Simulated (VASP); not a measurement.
# NiTe2 (P-3m1) in VASP: a series of runs, part 2 of 2

VASP 6.6.1. Earlier steps stand in the parts before.

**3. Electric field gradients, r2SCAN**

The input, POSCAR:

```
NiTe2
1.0
    3.8674147845      0.0000000000      0.0000000000
   -1.9337073922      3.3492794503      0.0000000000
    0.0000000000      0.0000000000      5.3618483100
Ni Te
1 2
Direct
    0.0000000000      0.0000000000      0.0000000000
    0.3333333333      0.6666666667      0.2419167500
    0.6666666667      0.3333333333      0.7580832500
```

The input, INCAR.step1:

```
SYSTEM = NiTe2
PREC     = Accurate       ! precision mode
ENCUT    = 520            ! plane-wave cutoff, eV
ISMEAR   = -1             ! smearing method
SIGMA    = 0.03           ! smearing width, eV
LREAL    = .FALSE.        ! projectors in reciprocal space
LASPH    = .TRUE.         ! aspherical terms in the spheres
NELM     = 100            ! most SCF steps
NBANDS   = 18             ! bands
GGA      = PE             ! functional
ALGO     = Normal         ! electronic algorithm
EDIFF    = 1E-4           ! SCF threshold, eV
LWAVE    = .TRUE.         ! write WAVECAR
LCHARG   = .FALSE.        ! write CHGCAR
```

The input, INCAR.step2:

```
SYSTEM = NiTe2
PREC     = Accurate       ! precision mode
ENCUT    = 520            ! plane-wave cutoff, eV
EDIFF    = 1E-8           ! SCF threshold, eV
ISMEAR   = -1             ! smearing method
SIGMA    = 0.03           ! smearing width, eV
LREAL    = .FALSE.        ! projectors in reciprocal space
LASPH    = .TRUE.         ! aspherical terms in the spheres
NELM     = 100            ! most SCF steps
ALGO     = Normal         ! electronic algorithm
ISIF     = 2              ! what is computed and relaxed
LWAVE    = .FALSE.        ! write WAVECAR
LCHARG   = .FALSE.        ! write CHGCAR
METAGGA  = R2SCAN         ! meta-GGA
LMIXTAU  = .TRUE.       
LEFG     = .TRUE.       
NBANDS   = 18             ! bands
ISTART   = 1
```

The input, KPOINTS:

```
regular mesh
0
G
  12 12 8
  0 0 0
```

Potentials or basis: VASP PAW PBE potentials, release 64 (Ni, Te).

Launch:

```console
$ cat potpaw_PBE.64/Ni/POTCAR potpaw_PBE.64/Te/POTCAR > POTCAR
$ cp INCAR.step1 INCAR
$ mpirun -np 1 vasp_std > vasp.out
$ cp INCAR.step2 INCAR
$ mpirun -np 1 vasp_std > vasp.out
```

OUTCAR:

```text
SYSTEM = NiTe2
   PREC = Accurate
   ENCUT = 520
   EDIFF = 1E-8
   ISMEAR = -1
   LREAL = .FALSE.
   LASPH = .TRUE.
   NELM = 100
   ISIF = 2
   METAGGA = R2SCAN
   ISTART = 1

 ion  position               nearest neighbor table
   1  0.000  0.000  0.000-   2 2.58   3 2.58   2 2.58   3 2.58   3 2.58   2 2.58
   2  0.333  0.667  0.242-   1 2.58   1 2.58   1 2.58   3 3.42   3 3.42   3 3.42   3 3.56   3 3.56
                             3 3.56
   3  0.667  0.333  0.758-   1 2.58   1 2.58   1 2.58   2 3.42   2 3.42   2 3.42   2 3.56   2 3.56
                             2 3.56

  LATTYP: Found a hexagonal cell.
 ALAT       =     3.8674147845
 C/A-ratio  =     1.3864166656

  Lattice vectors:

 A1 = (   3.8674147845,   0.0000000000,   0.0000000000)
 A2 = (  -1.9337073922,   3.3492794503,   0.0000000000)
 A3 = (   0.0000000000,   0.0000000000,   5.3618483100)

Analysis of symmetry for initial positions (statically):
=====================================================================
 Subroutine PRICEL returns:
 Original cell was already a primitive cell.

 Routine SETGRP: Setting up the symmetry group for a
 hexagonal supercell.

 Subroutine GETGRP returns: Found 12 space group operations
 (whereof 12 operations were pure point group operations)
 out of a pool of 24 trial point group operations.

The static configuration has the point symmetry D_3d.

Analysis of symmetry for dynamics (positions and initial velocities):
=====================================================================
 Subroutine PRICEL returns:
 Original cell was already a primitive cell.

[... 654 lines left out ...]
      6       5.0068      2.00000
[... 10 lines left out ...]
     17      15.5492      0.00000
     18      16.1918      0.00000

 [... further k-points ...]

------------------------ aborting loop because EDIFF is reached ----------------------------------------

  FORCE on cell =-STRESS in cart. coord.  units (eV):
  Direction    XX          YY          ZZ          XY          YZ          ZX
  --------------------------------------------------------------------------------------
  -------------------------------------------------------------------------------------
  Total       -0.0472665     -0.0472665      0.1600049     -0.0000000      0.0000000     -0.0000000
  in kB       -1.0903797     -1.0903797      3.6911122     -0.0000000      0.0000000     -0.0000000
  external PRESSURE =       0.5034509 kB  Pullay stress =       0.0000000 kB

 VOLUME and BASIS-vectors are now :
 -----------------------------------------------------------------------------
  energy-cutoff  :      520.00
  volume of cell :       69.45
      direct lattice vectors                 reciprocal lattice vectors
     3.867414785  0.000000000  0.000000000     0.258570662  0.149285841  0.000000000
    -1.933707392  3.349279450  0.000000000     0.000000000  0.298571682  0.000000000
     0.000000000  0.000000000  5.361848310     0.000000000  0.000000000  0.186502852

 POSITION                                       TOTAL-FORCE (eV/Angst)
 -----------------------------------------------------------------------------------
      0.00000      0.00000      0.00000        -0.000000      0.000000     -0.000000
     -0.00000      2.23285      1.29712        -0.000000      0.000000      0.007506
      1.93371      1.11643      4.06473         0.000000     -0.000000     -0.007506
 -----------------------------------------------------------------------------------
    total drift:                                0.000000     -0.000000     -0.000000

  FREE ENERGIE OF THE ION-ELECTRON SYSTEM (eV)
  ---------------------------------------------------
  free  energy   TOTEN  =       -63.4767735108 eV

  energy  without entropy=      -63.4703432050  energy(sigma->0) =      -63.47355836

 Electric field gradients (V/A^2)
---------------------------------------------------------------------
 ion       V_xx      V_yy      V_zz      V_xy      V_xz      V_yz
---------------------------------------------------------------------
   1      -5.048    -5.046    10.094     0.002    -0.000     0.000
   2     -50.633   -50.633   101.267     0.000    -0.000     0.000
   3     -50.633   -50.633   101.267     0.000    -0.000     0.000
---------------------------------------------------------------------

 Electric field gradients after diagonalization (V/A^2)
 (convention: |V_zz| > |V_xx| > |V_yy|)
----------------------------------------------------------------------
 ion       V_xx      V_yy      V_zz     asymmetry (V_yy - V_xx)/ V_zz
----------------------------------------------------------------------
   1      -5.049    -5.044    10.094       0.001
   2     -50.634   -50.633   101.267       0.000
   3     -50.634   -50.633   101.267       0.000
----------------------------------------------------------------------

           NMR quadrupolar parameters

 Cq : quadrupolar parameter    Cq=e*Q*V_zz/h
 eta: asymmetry parameters     (V_yy - V_xx)/ V_zz
 Q  : nuclear electric quadrupole moment in mb (millibarn)
----------------------------------------------------------------------
 ion       Cq(MHz)       eta       Q (mb)
----------------------------------------------------------------------
   1       0.024       0.001       1.000
   2       0.245       0.000       1.000
   3       0.245       0.000       1.000
----------------------------------------------------------------------
```

It took 9.2 min on 1 thread of Intel Xeon Platinum 8259CL at 2.50GHz (Skylake/Cascade Lake), shared host; peak memory 0.31 GiB.

Results:

```yaml
Free_energy: -63.4768 eV
Pressure: 0.1 GPa
Largest_force: 0.008 eV/Å
Band_gap_on_the_k_mesh: zero (bands 11 and 12 overlap by 1.43 eV)
Largest_electric_field_gradient_by_atom: Ni +10.1; Te +101.3 V/Å²
```

Forces on the atoms (eV/Å):
```
Ni   0.000  0.000  0.000
Te   0.000  0.000  0.008
Te   0.000  0.000 -0.008
```

Levels at points of the mesh, in eV from the Fermi level:
```tsv
k point	band 8	band 9	band 10	band 11	band 12	band 13	band 14	band 15
(0.00, 0.00, 0.00)	-1.93	0.14	0.14	0.96	0.96	2.18	4.11	5.99
(0.50, 0.00, 0.00)	-3.11	-2.33	-2.26	-1.93	0.04	1.95	3.43	6.19
(0.00, 0.00, 0.50)	-1.77	-0.95	-0.32	-0.32	1.58	1.58	4.95	5.65
(0.50, 0.00, 0.50)	-2.33	-2.26	-2.22	-0.56	0.54	1.11	4.52	5.35
```

Electric field gradients, principal values (V/Å²):
```
atom    least   middle  greatest (by size)
1 Ni   -5.044   -5.049              10.094
2 Te  -50.633  -50.634             101.267
3 Te  -50.633  -50.634             101.267
```

Caveat: without QUAD_EFG the Cq values of the log hold for a quadrupole moment of 1 mb, not for the nuclei; the PAW data sets were made with another functional, which shifts forces and pressure a little; spin-orbit coupling is left out, which moves the levels of the heavy elements. Spin polarisation is off, so any magnetic state and its effect on volume and gap are missing.

**4. Electric field gradients, r2SCAN**

POSCAR is that of step 3.

The input, INCAR.step1:

```
SYSTEM = NiTe2
  PREC = Accurate
  ENCUT = 520
  ISMEAR = -1
  SIGMA = 0.03
  LREAL = .False.
  LASPH = .True.
  NELM = 100
  NBANDS = 18
  GGA = PE
  ALGO = Normal
  EDIFF = 1E-4
  LWAVE = .True.
  LCHARG = .False.
  ISYM = 0
```

The input, INCAR.step2:

```
SYSTEM = NiTe2
  PREC = Accurate
  ENCUT = 520
  EDIFF = 1E-8
  ISMEAR = -1
  SIGMA = 0.03
  LREAL = .False.
  LASPH = .True.
  NELM = 100
  ALGO = Normal
  ISIF = 2
  LWAVE = .False.
  LCHARG = .False.
  METAGGA = R2SCAN
  LMIXTAU = .True.
  LEFG = .True.
  NBANDS = 18
  ISTART = 1
  ISYM = 0
```

The input, KPOINTS:

```
Automatic mesh
0
Gamma
  12 12 8
  0.5 0.5 0.5
```

Potentials or basis: VASP PAW PBE potentials, release 64 (Ni, Te).

Launch:

```console
$ cat potpaw_PBE.64/Ni/POTCAR potpaw_PBE.64/Te/POTCAR > POTCAR
$ cp INCAR.step1 INCAR
$ mpirun -np 1 vasp_std > vasp.out
$ cp INCAR.step2 INCAR
$ mpirun -np 1 vasp_std > vasp.out
```

OUTCAR:

```text
SYSTEM = NiTe2
   PREC = Accurate
   ENCUT = 520
   EDIFF = 1E-8
   ISMEAR = -1
   LREAL = .False.
   LASPH = .True.
   NELM = 100
   ISIF = 2
   METAGGA = R2SCAN
   ISTART = 1
   ISYM = 0

 ion  position               nearest neighbor table
   1  0.000  0.000  0.000-   2 2.58   3 2.58   2 2.58   3 2.58   3 2.58   2 2.58
   2  0.333  0.667  0.242-   1 2.58   1 2.58   1 2.58   3 3.42   3 3.42   3 3.42   3 3.56   3 3.56
                             3 3.56
   3  0.667  0.333  0.758-   1 2.58   1 2.58   1 2.58   2 3.42   2 3.42   2 3.42   2 3.56   2 3.56
                             2 3.56

IMPORTANT INFORMATION: All symmetrisations will be switched off!
NOSYMM: (Re-)initialisation of all symmetry stuff for point group C_1.

----------------------------------------------------------------------------------------

                                     Primitive cell

  volume of cell :      69.4523

  direct lattice vectors                    reciprocal lattice vectors
     3.867414785  0.000000000  0.000000000     0.258570662  0.149285841  0.000000000
    -1.933707392  3.349279450  0.000000000     0.000000000  0.298571682  0.000000000
     0.000000000  0.000000000  5.361848310     0.000000000  0.000000000  0.186502852

  length of vectors
     3.867414785  3.867414784  5.361848310     0.298571682  0.298571682  0.186502852

  position of ions in fractional coordinates (direct lattice)
     0.000000000  0.000000000  0.000000000
     0.333333333  0.666666667  0.241916750
     0.666666667  0.333333333  0.758083250

  ion indices of the primitive-cell ions
   primitive index   ion index
                 1           1
[... 136 lines left out ...]
      6       5.3561      2.00000
[... 481 lines left out ...]
      5       4.0452      2.00000
      6       4.5312      2.00000
[... 10 lines left out ...]
     17      15.2865      0.00000
     18      16.0180      0.00000

 [... further k-points ...]

------------------------ aborting loop because EDIFF is reached ----------------------------------------

  FORCE on cell =-STRESS in cart. coord.  units (eV):
  Direction    XX          YY          ZZ          XY          YZ          ZX
  --------------------------------------------------------------------------------------
  -------------------------------------------------------------------------------------
  Total       -0.0045322     -0.0046101      0.0780031     -0.0000675      0.0000042     -0.0000072
  in kB       -0.1045517     -0.1063493      1.7994333     -0.0015580      0.0000969     -0.0001672
  external PRESSURE =       0.5295108 kB  Pullay stress =       0.0000000 kB

 VOLUME and BASIS-vectors are now :
 -----------------------------------------------------------------------------
  energy-cutoff  :      520.00
  volume of cell :       69.45
      direct lattice vectors                 reciprocal lattice vectors
     3.867414785  0.000000000  0.000000000     0.258570662  0.149285841  0.000000000
    -1.933707392  3.349279450  0.000000000     0.000000000  0.298571682  0.000000000
     0.000000000  0.000000000  5.361848310     0.000000000  0.000000000  0.186502852

 POSITION                                       TOTAL-FORCE (eV/Angst)
 -----------------------------------------------------------------------------------
      0.00000      0.00000      0.00000        -0.000000      0.000000     -0.000000
     -0.00000      2.23285      1.29712        -0.000005      0.000003      0.005108
      1.93371      1.11643      4.06473         0.000005     -0.000003     -0.005108
 -----------------------------------------------------------------------------------
    total drift:                                0.000000      0.000000      0.000000

  FREE ENERGIE OF THE ION-ELECTRON SYSTEM (eV)
  ---------------------------------------------------
  free  energy   TOTEN  =       -63.4776129747 eV

  energy  without entropy=      -63.4731909296  energy(sigma->0) =      -63.47540195

 Electric field gradients (V/A^2)
---------------------------------------------------------------------
 ion       V_xx      V_yy      V_zz      V_xy      V_xz      V_yz
---------------------------------------------------------------------
   1      -5.954    -5.951    11.905     0.002    -0.002     0.001
   2     -49.111   -49.111    98.222     0.001     0.001    -0.000
   3     -49.111   -49.111    98.222     0.001     0.001    -0.000
---------------------------------------------------------------------

 Electric field gradients after diagonalization (V/A^2)
 (convention: |V_zz| > |V_xx| > |V_yy|)
----------------------------------------------------------------------
 ion       V_xx      V_yy      V_zz     asymmetry (V_yy - V_xx)/ V_zz
----------------------------------------------------------------------
   1      -5.955    -5.950    11.905       0.000
   2     -49.112   -49.110    98.222       0.000
   3     -49.112   -49.110    98.222       0.000
----------------------------------------------------------------------

           NMR quadrupolar parameters

 Cq : quadrupolar parameter    Cq=e*Q*V_zz/h
 eta: asymmetry parameters     (V_yy - V_xx)/ V_zz
 Q  : nuclear electric quadrupole moment in mb (millibarn)
----------------------------------------------------------------------
 ion       Cq(MHz)       eta       Q (mb)
----------------------------------------------------------------------
   1       0.029       0.000       1.000
   2       0.237       0.000       1.000
   3       0.237       0.000       1.000
----------------------------------------------------------------------
```

OUTCAR.step1:

```text
SYSTEM = NiTe2
   PREC = Accurate
   ENCUT = 520
   ISMEAR = -1
   LREAL = .False.
   LASPH = .True.
[... 693 lines left out ...]
      0.00000      0.00000      0.00000         0.000000      0.000001      0.000000
     -0.00000      2.23285      1.29712         0.000002      0.000001      0.181156
      1.93371      1.11643      4.06473        -0.000002     -0.000002     -0.181156
 -----------------------------------------------------------------------------------
    total drift:                                0.000003      0.000002     -0.000000

  FREE ENERGIE OF THE ION-ELECTRON SYSTEM (eV)
  ---------------------------------------------------
  free  energy   TOTEN  =       -12.4250136468 eV

  energy  without entropy=      -12.4195801198  energy(sigma->0) =      -12.42229688
```

Run time: 87 min. Hardware: 1 thread of Intel Xeon Platinum 8488C (Sapphire Rapids), shared host; peak memory 2 GiB.

What came out:

```
Free energy                             : -63.4776 eV
Pressure                                : 0.1 GPa
Largest force                           : 0.005 eV/Å
Band gap on the k mesh                  : zero (bands 11 and 12 overlap by 1.33 eV)
Largest electric field gradient by atom : Ni +11.9; Te +98.2 V/Å²
```

Forces in eV/Å, atoms in the order of the input:
```
Ni   0.000  0.000  0.000
Te   0.000  0.000  0.005
Te   0.000  0.000 -0.005
```

Stress tensor (GPa, compression positive):
```
-0.01  0.00  0.00
 0.00 -0.01  0.00
 0.00  0.00  0.18
```

Electric field gradients, principal values (V/Å²):
```tsv
atom	least	middle	greatest (by size)
1 Ni	-5.950	-5.955	11.905
2 Te	-49.110	-49.112	98.222
3 Te	-49.110	-49.112	98.222
```

Caveat: without QUAD_EFG the Cq values of the log hold for a quadrupole moment of 1 mb, not for the nuclei; the PAW data sets were made with another functional, which shifts forces and pressure a little; spin-orbit coupling is left out, which moves the levels of the heavy elements.
